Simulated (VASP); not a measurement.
**VASP inputs for H₃BrO (strained database structure)**

INCAR

```
SIGMA = 0.01
ALGO = Normal
LASPH = .TRUE.
IBRION = -1
NBANDS = 16
LREAL = .FALSE.
ISIF = 2
METAGGA = R2SCAN
NELM = 120
ENCUT = 520
PREC = Accurate
ISMEAR = 0
LCHARG = .FALSE.
LWAVE = .FALSE.
EDIFF = 1E-7
NSW = 0
```

KPOINTS

```
KPOINTS created by Atomic Simulation Environment
0
Gamma
6 6 6
0 0 0
```

KPOINTS_OPT

```
special points
8
Reciprocal
0.0000000000 0.0000000000 0.0000000000 1
0.5000000000 0.5000000000 -0.5000000000 1
0.5000070176 0.3381438026 -0.6618479433 1
0.3381645156 -0.3381488891 -0.4999818270 1
0.0000096709 -0.0000018053 -0.4999895878 1
0.0000181698 -0.4190760437 -0.4190546723 1
0.4190857666 -0.0000025432 -0.5809148851 1
0.5000120077 -0.0000023371 -0.4999890561 1
```

POSCAR

```
H  Br O
 1.0000000000000000
     3.2853180500999999   -2.5765183312000000    0.1448882263000000
     3.2853180500999999    2.5765183312000000    0.1448882263000000
    -1.4480935301000000    0.0000000000000000    3.8354469856000000
 H   Br  O
   3   1   1
Cartesian
  1.5447418161225370  0.0000000000000000  1.4559354146111667
  2.1516129211583261 -0.8305352290652620  2.7553894418901503
  2.1516129211583266  0.8305352290652619  2.7553894418901503
 -1.3444628951119972  0.0000000000000000  3.7707326875747000
  2.2505757808572557 -0.0000000000000001  2.1842773078882964
```

VASP ran with the recommended PBE PAW datasets (16 valence electrons in the cell).

**Question.** Predict the results.

**Answer.** gap between bands v and c 4.89 eV; least direct gap 4.89 eV; pressure -0.3 GPa; largest force 0.09 eV/Å.

Band v is the last that the valence electrons fill when counted band by band, and c is the next. Levels in eV from the top of v:

| point | v−1 | v | c | c+1 |
| --- | --- | --- | --- | --- |
| Γ | -0.56 | 0.00 | 4.89 | 8.59 |
| T | -1.30 | -1.29 | 7.14 | 9.09 |
| H_2 | -1.17 | -0.90 | 7.39 | 8.16 |
| H_0 | -1.20 | -0.89 | 7.39 | 8.15 |
| L | -0.70 | -0.22 | 7.47 | 9.34 |
| S_0 | -1.04 | -0.42 | 6.85 | 8.12 |
| S_2 | -1.04 | -0.42 | 6.85 | 8.12 |
| F | -1.02 | -0.44 | 6.50 | 8.13 |

Cost: the r2SCAN single point behind this (5 atoms in its input) took 2.5 min of wall time on one MPI rank of Intel Xeon Platinum 8488C. Launch command: `mpirun -np 1 vasp_std`. The host was shared with other jobs.
